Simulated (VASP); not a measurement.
Here is a VASP 6.6.1 calculation.

INCAR

```
SYSTEM = DyTe
PREC = Accurate ; ENCUT = 520
EDIFF = 1E-7 ; ISMEAR = -1
SIGMA = 0.05 ; LREAL = .False.
LASPH = .True. ; NELM = 150
ALGO = Normal ; ISIF = 2
LWAVE = .False. ; LCHARG = .True.
ISPIN = 2 ; MAGMOM = 5 0
LORBIT = 11 ; LMAXMIX = 6
GGA = PE ; LELF = .True.
LVHAR = .True. ; NBANDS = 24
```

Contents of KPOINTS:

```
Automatic mesh
0
Gamma
  8 8 8
  0 0 0
```

File POSCAR:

```
DyTe
1.0
    0.0000000000      3.0460000000      3.0460000000
    3.0460000000      0.0000000000      3.0460000000
    3.0460000000      3.0460000000      0.0000000000
Dy Te
1 1
Direct
   -0.0152320000      0.0108590000      0.0126890000
    0.5065720000      0.5001800000      0.4794630000
```

Potentials or basis: VASP PAW PBE potentials, release 64 (Dy, Te).

Launch:

```console
$ cat potpaw_PBE.64/Dy/POTCAR potpaw_PBE.64/Te/POTCAR > POTCAR
$ mpirun -np 1 vasp_std > vasp.out
```

Task: Estimate the largest force.

Result: 0.957 eV/Å.

Task: Predict the pressure.

Result: 6.2 GPa.

Stress tensor (GPa, compression positive):
```
 7.25 -0.33  0.36
-0.33  5.67  0.23
 0.36  0.23  5.65
```

Caveat: the magnetic or orbital state may not be the lowest. The state reached can hang on the start; a lower one may exist.

The PBE single point behind this (2 atoms in its input) took 17 min of wall time on one MPI rank of Intel Xeon Platinum 8559C (Emerald Rapids). The host was shared with other jobs.
